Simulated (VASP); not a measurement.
# ZrHg3 (R-3m) in VASP: electric field gradients with PBEsol

Aim: the electric field gradients of ZrHg3 with PBEsol.

Program: VASP 6.6.1. These are calculated values, not measurements. Logs are shortened: lines on timing, memory, paths and dates and some standing lists are left out, and cuts for length are marked.

### 1 The cell of the first run

It takes space group R-3m (No. 166, trigonal). The conventional cell has a = 6.112 Å, b = 6.112 Å, c = 7.712 Å, α = 90.00°, β = 90.00°, γ = 120.00°. Zr (site symmetry -3m) has 12 Hg at 3.06 to 3.12 Å within 4.0 Å. Within 4.0 Å of Hg (site symmetry 2/m) lie 4 Zr at 3.06 to 3.12 Å and 8 Hg at 3.06 to 3.12 Å.

### 2 Electric field gradients, PBEsol (equal xy, yz and zx shear strains of +2 %)

Input file INCAR:

```
SYSTEM = ZrHg3
PREC = Accurate
ENCUT = 520
EDIFF = 1E-8
ISMEAR = -1
SIGMA = 0.05
LREAL = .FALSE.
LASPH = .TRUE.
NELM = 60
ALGO = Normal
ISIF = 2
LWAVE = .FALSE.
LCHARG = .FALSE.
GGA = PS
LEFG = .TRUE.
NBANDS = 32
```

Input file KPOINTS:

```
regular mesh
0
G
  8 8 8
  0 0 0
```

Input file POSCAR:

```
ZrHg3
1.0
    4.3652000000      0.0436520000      0.0436520000
    0.0436520000      4.3652000000      0.0436520000
    0.0436520000      0.0436520000      4.3652000000
Zr Hg
1 3
Direct
    0.0000000000      0.0000000000      0.0000000000
    0.0000000000      0.5000000000      0.5000000000
    0.5000000000      0.0000000000      0.5000000000
    0.5000000000      0.5000000000      0.0000000000
```

Potentials or basis: VASP PAW PBE potentials, release 64 (Zr_sv, Hg).

The run is started by

```sh
$ cat potpaw_PBE.64/Zr_sv/POTCAR potpaw_PBE.64/Hg/POTCAR > POTCAR
$ mpirun -np 1 vasp_std > vasp.out
```

OUTCAR:

```text
SYSTEM = ZrHg3
   PREC = Accurate
   ENCUT = 520
   EDIFF = 1E-8
   ISMEAR = -1
   LREAL = .FALSE.
   LASPH = .TRUE.
   NELM = 60
   ISIF = 2
   GGA = PS

 ion  position               nearest neighbor table
   1  0.000  0.000  0.000-   2 3.06   3 3.06   2 3.06   4 3.06   3 3.06   4 3.06   2 3.12   2 3.12
                             3 3.12   4 3.12   3 3.12   4 3.12
   2  0.000  0.500  0.500-   1 3.06   4 3.06   1 3.06   3 3.06   3 3.06   4 3.06   1 3.12   1 3.12
                             3 3.12   4 3.12   4 3.12   3 3.12
   3  0.500  0.000  0.500-   1 3.06   4 3.06   2 3.06   4 3.06   1 3.06   2 3.06   1 3.12   4 3.12
                             2 3.12   4 3.12   1 3.12   2 3.12
   4  0.500  0.500  0.000-   2 3.06   3 3.06   1 3.06   3 3.06   1 3.06   2 3.06   1 3.12   3 3.12
                             2 3.12   3 3.12   2 3.12   1 3.12

  LATTYP: Found a trigonal (rhomboedric) cell.
 ALAT       =     4.3656364982
 COS(alpha) =     0.0200959808

  Lattice vectors:

 A1 = (   4.3652000000,   0.0436520000,   0.0436520000)
 A2 = (   0.0436520000,   4.3652000000,   0.0436520000)
 A3 = (   0.0436520000,   0.0436520000,   4.3652000000)

Analysis of symmetry for initial positions (statically):
=====================================================================
 Subroutine PRICEL returns:
 Original cell was already a primitive cell.

 Routine SETGRP: Setting up the symmetry group for a
 trigonal (rhombohedral) supercell.

 Subroutine GETGRP returns: Found 12 space group operations
 (whereof 12 operations were pure point group operations)
 out of a pool of 12 trial point group operations.

The static configuration has the point symmetry D_3d.

Analysis of symmetry for dynamics (positions and initial velocities):
=====================================================================
 Subroutine PRICEL returns:
 Original cell was already a primitive cell.

 Routine SETGRP: Setting up the symmetry group for a
 trigonal (rhombohedral) supercell.

 Subroutine GETGRP returns: Found 12 space group operations
 (whereof 12 operations were pure point group operations)
 out of a pool of 12 trial point group operations.

The dynamic configuration has the point symmetry D_3d.

 Subroutine INISYM returns: Found 12 space group operations
 (whereof 12 operations are pure point group operations),
 and found     1 'primitive' translations

----------------------------------------------------------------------------------------

                                     Primitive cell

  volume of cell :      83.1540

  direct lattice vectors                    reciprocal lattice vectors
     4.365200000  0.043652000  0.043652000     0.229129950 -0.002268613 -0.002268613
     0.043652000  4.365200000  0.043652000    -0.002268613  0.229129950 -0.002268613
     0.043652000  0.043652000  4.365200000    -0.002268613 -0.002268613  0.229129950

  length of vectors
     4.365636498  4.365636498  4.365636498     0.229152411  0.229152411  0.229152411

  position of ions in fractional coordinates (direct lattice)
     0.000000000  0.000000000  0.000000000
     1.000000000  0.500000000  0.500000000
     0.500000000  1.000000000  0.500000000
     0.500000000  0.500000000  0.000000000

  ion indices of the primitive-cell ions
   primitive index   ion index
                 1           1
                 2           2
                 3           3
                 4           4

----------------------------------------------------------------------------------------

 KPOINTS: regular mesh

Automatic generation of k-mesh.
 Grid dimensions read from file:
 generate k-points for:    8    8    8

 Generating k-lattice:

[... 40 lines left out ...]
  0.250000  0.125000  0.125000      6.000000
  0.375000  0.125000  0.125000      6.000000
 [... further k-points ...]
   k-points           NKPTS =     65   k-points in BZ     NKDIM =     65   number of bands    NBANDS=     32
   number of dos      NEDOS =    301   number of ions     NIONS =      4
   total plane-waves  NPLWV =  32768
   dimension x,y,z NGX =    32 NGY =   32 NGZ =   32
   dimension x,y,z NGXF=    64 NGYF=   64 NGZF=   64
   ions per type =               1   3
   NGX,Y,Z   is equivalent  to a cutoff of  12.19, 12.19, 12.19 a.u.
   NGXF,Y,Z  is equivalent  to a cutoff of  24.37, 24.37, 24.37 a.u.
 SYSTEM =  ZrHg3
   PREC   = accura    normal or accurate (medium, high low for compatibility)
   ISTART =      0    job   : 0-new  1-cont  2-samecut
   ICHARG =      2    charge: 1-file 2-atom 10-const
   ISPIN  =      1    spin polarized calculation?
   LNONCOLLINEAR =      F non collinear calculations
   LSORBIT =      F    spin-orbit coupling
   LASPH  =      T    aspherical Exc in radial PAW
   ENCUT  =  520.0 eV  38.22 Ry    6.18 a.u.   8.12  8.12  8.12*2*pi/ulx,y,z
   NELM   =     60;   NELMIN=  2; NELMDL= -5     # of ELM steps
   EDIFF  = 0.1E-07   stopping-criterion for ELM
   LREAL  =      F    real-space projection
   EDIFFG = 0.1E-06   stopping-criterion for IOM
   NSW    =      0    number of steps for IOM
   IBRION =     -1    ionic relax: 0-MD 1-quasi-New 2-CG
   NFREE  =      0    steps in history (QN), initial steepest desc. (CG)
   ISIF   =      2    stress and relaxation
   ISYM   =      2    0-nonsym 1-usesym 2-fastsym
   POTIM  = 0.5000    time-step for ionic-motion
   TEBEG  =    0.0;   TEEND  =   0.0 temperature during run
   PSTRESS=    0.0 pullay stress
   NELECT =      48.0000    total number of electrons
   NUPDOWN=      -1.0000    fix difference up-down
   EMIN   =  10.00;   EMAX   =-10.00  energy-range for DOS
   EFERMI =   0.00;   METHOD = LEGACY
   ISMEAR =    -1;   SIGMA  =   0.05  broadening in eV -4-tet -1-fermi 0-gaus
   EFERMI_NEDOS =   21; number of points for ismear=-14 and -15
   IALGO  =     38    algorithm
   IMIX   =      4    mixing-type and parameters
     AMIX     =   0.40;   BMIX     =  1.00
     AMIX_MAG =   1.60;   BMIX_MAG =  1.00
  volume/ion in A,a.u.               =      20.79       140.29
  Fermi-wavevector in a.u.,A,eV,Ry     =   1.363100  2.575885 25.280174  1.858040
  Thomas-Fermi vector in A             =   2.489532
   LORBIT       =      0    0 simple, 1 ext, 2 COOP (PROOUT), +10 PAW based schemes
   GGA     = PS    functional components
   LHFCALC =     F    Hartree Fock is set to
   AEXX    =    0.0000 exact exchange contribution
   IVDW    =     0    specifies the selected vdW correction
   LEPSILON=     F    determine dielectric tensor
   LRPA    =     F    only Hartree local field effects (RPA)
 non-spin polarized calculation
  energy-cutoff  :      520.00
  volume of cell :       83.15
 maximum number of plane-waves:      2272
   NGX = 17   NGY = 17   NGZ = 17

 number of electron      47.9999986 magnetization

 Free energy of the ion-electron system (eV)
  ---------------------------------------------------
  ext. energy  EPLUGINS =         0.00000000
  ---------------------------------------------------
  free energy    TOTEN  =       -11.54266320 eV

  energy without entropy =      -11.51135107  energy(sigma->0) =      -11.52700713

 E-fermi :   5.3128     XC(G=0): -11.7813

 val. band max:        5.3084457059   @ k =   0.2500   0.2500   0.1250
 cond. band min:       5.3136194927   @ k =  -0.2500   0.1250  -0.0000
 fundamental gap:      0.0051737869
 Fermi energy:         5.3128496339

 k-point     1 :       0.0000    0.0000    0.0000
  band No.  band energies     occupation
      1     -43.8906      2.00000
      2     -21.9381      2.00000
      3     -21.9303      2.00000
      4     -21.9303      2.00000
      5      -4.2533      2.00000
      6      -3.0896      2.00000
[... 829 lines left out ...]
     31      12.0536      0.00000
     32      12.2095      0.00000

 [... further k-points ...]
[... 5 lines left out ...]
  --------------------------------------------------------------------------------------
  -------------------------------------------------------------------------------------
  Total        0.2099597      0.2099597      0.2099597     -0.5142209     -0.5142209     -0.5142209
  in kB        4.0454185      4.0454185      4.0454185     -9.9078009     -9.9078009     -9.9078009
  external PRESSURE =       4.0454185 kB  Pullay stress =       0.0000000 kB

 VOLUME and BASIS-vectors are now :
 -----------------------------------------------------------------------------
  energy-cutoff  :      520.00
  volume of cell :       83.15
      direct lattice vectors                 reciprocal lattice vectors
     4.365200000  0.043652000  0.043652000     0.229129950 -0.002268613 -0.002268613
     0.043652000  4.365200000  0.043652000    -0.002268613  0.229129950 -0.002268613
     0.043652000  0.043652000  4.365200000    -0.002268613 -0.002268613  0.229129950

 POSITION                                       TOTAL-FORCE (eV/Angst)
 -----------------------------------------------------------------------------------
      0.00000      0.00000      0.00000         0.000000      0.000000     -0.000000
      0.04365      2.20443      2.20443         0.000000     -0.000000      0.000000
      2.20443      0.04365      2.20443        -0.000000      0.000000     -0.000000
      2.20443      2.20443      0.04365         0.000000     -0.000000     -0.000000
 -----------------------------------------------------------------------------------
    total drift:                                0.000000     -0.000000     -0.000000

  FREE ENERGIE OF THE ION-ELECTRON SYSTEM (eV)
  ---------------------------------------------------
  free  energy   TOTEN  =       -11.5426631995 eV

  energy  without entropy=      -11.5113510675  energy(sigma->0) =      -11.52700713

 Electric field gradients (V/A^2)
---------------------------------------------------------------------
 ion       V_xx      V_yy      V_zz      V_xy      V_xz      V_yz
---------------------------------------------------------------------
   1      -0.000    -0.000    -0.000     7.859     7.859     7.859
   2     215.196  -107.598  -107.598     8.684     8.684    16.183
   3    -107.598   215.196  -107.598     8.684    16.183     8.684
   4    -107.598  -107.598   215.196    16.183     8.684     8.684
---------------------------------------------------------------------

 Electric field gradients after diagonalization (V/A^2)
 (convention: |V_zz| > |V_xx| > |V_yy|)
----------------------------------------------------------------------
 ion       V_xx      V_yy      V_zz     asymmetry (V_yy - V_xx)/ V_zz
----------------------------------------------------------------------
   1      -7.859    -7.859    15.718       0.000
   2    -123.781   -91.906   215.687       0.148
   3    -123.781   -91.906   215.687       0.148
   4    -123.781   -91.906   215.687       0.148
----------------------------------------------------------------------

           NMR quadrupolar parameters

 Cq : quadrupolar parameter    Cq=e*Q*V_zz/h
 eta: asymmetry parameters     (V_yy - V_xx)/ V_zz
 Q  : nuclear electric quadrupole moment in mb (millibarn)
----------------------------------------------------------------------
 ion       Cq(MHz)       eta       Q (mb)
----------------------------------------------------------------------
   1       0.038       0.000       1.000
   2       0.522       0.148       1.000
   3       0.522       0.148       1.000
   4       0.522       0.148       1.000
----------------------------------------------------------------------
```

Wall time 91 s (1 thread of AMD EPYC 7R13 (Zen 3), shared host); peak memory 0.25 GiB.

What came out:

```yaml
Free_energy: -11.5427 eV
Pressure: 0.4 GPa
Band_gap_on_the_k_mesh: zero (bands 24 and 25 overlap by 1.99 eV)
Largest_electric_field_gradient_by_atom: Zr +15.7; Hg +215.7 V/Å²
```

Levels at points of the mesh, in eV from the Fermi level:
```tsv
k point	band 21	band 22	band 23	band 24	band 25	band 26	band 27	band 28
(0.00, 0.00, 0.00)	-0.90	-0.90	-0.01	0.10	0.10	2.18	2.18	2.19
(0.50, 0.00, 0.00)	-5.70	-0.56	-0.47	-0.15	0.61	1.47	2.05	4.35
(0.50, 0.50, 0.00)	-3.72	-3.45	-2.98	0.13	0.22	1.69	2.53	2.91
(0.50, 0.50, 0.50)	-2.55	-2.55	-2.23	-1.41	-1.18	-1.18	2.26	2.26
```

Electric field gradients, principal values (V/Å²):
```
atom    least    middle  greatest (by size)
1 Zr   -7.859    -7.859              15.718
2 Hg  -91.906  -123.781             215.687
3 Hg  -91.906  -123.781             215.687
4 Hg  -91.906  -123.781             215.687
```

Caveat: the cell differs from its parent crystal (equal xy, yz and zx shear strains of +2 %); without QUAD_EFG the Cq values of the log hold for a quadrupole moment of 1 mb, not for the nuclei; the PAW data sets were made with another functional, which shifts forces and pressure a little; spin-orbit coupling is left out, which moves the levels of the heavy elements.
